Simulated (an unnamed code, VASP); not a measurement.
**NbRu: VASP beside the unnamed code**

```
Nb Ru
1.0
     3.02931    0.00000    0.00000
     0.00000    3.02931    0.00000
     0.00000    0.00000    3.37774
Nb Ru
1 1
Cartesian
  0.0000 0.0000 0.0000
  1.5147 1.5147 1.6889
```

Alike in both runs: functional PBEsol; k mesh 14 × 14 × 12; occupations fermi-dirac, width 0.15 eV; no spin polarisation.

The unnamed code relaxed the structure, and its values are those at the end. VASP's run is a single point on that final structure, the one shown.

```csv
,VASP,unnamed code
version,VASP 6.6.1,unnamed code
potentials or method,"VASP PAW PBE potentials, release 64 (Nb_sv, Ru_pv)","scalar-relativistic, plane waves, PAW"
plane-wave cutoff (eV),520,420
valence electrons in the cell,27,29
```

The unnamed code gave:

| Item | Value |
| --- | --- |
| gap on the k mesh at the Fermi level (eV) | none |
| pressure (GPa) | 0.0 |

**Question.** What did VASP give for the same quantities?

**Answer.** gap on the k mesh at the Fermi level (eV): none; pressure (GPa): -0.2.

A gap of «none» marks a metal or a gap that the smearing closes. With one functional, cell and mesh, what is left measures potentials, basis and numerics. The two sets of potentials don't hold the same shells in valence.

Caveats: the PAW data sets were made with another functional, which shifts forces and pressure a little (VASP).

Run times:

- unnamed code: 41 s of wall time on 1 thread (processor not recorded), started by `dft run input.yaml --threads 1 --pin off --max-ram 2560MiB --backend cpu --events-out ev --progress --plain --runs-dir out`.

Each run was timed once on a shared host, so it is rough. The unnamed code's time covers its whole relaxation, of 6 steps. The unnamed code was a development build.
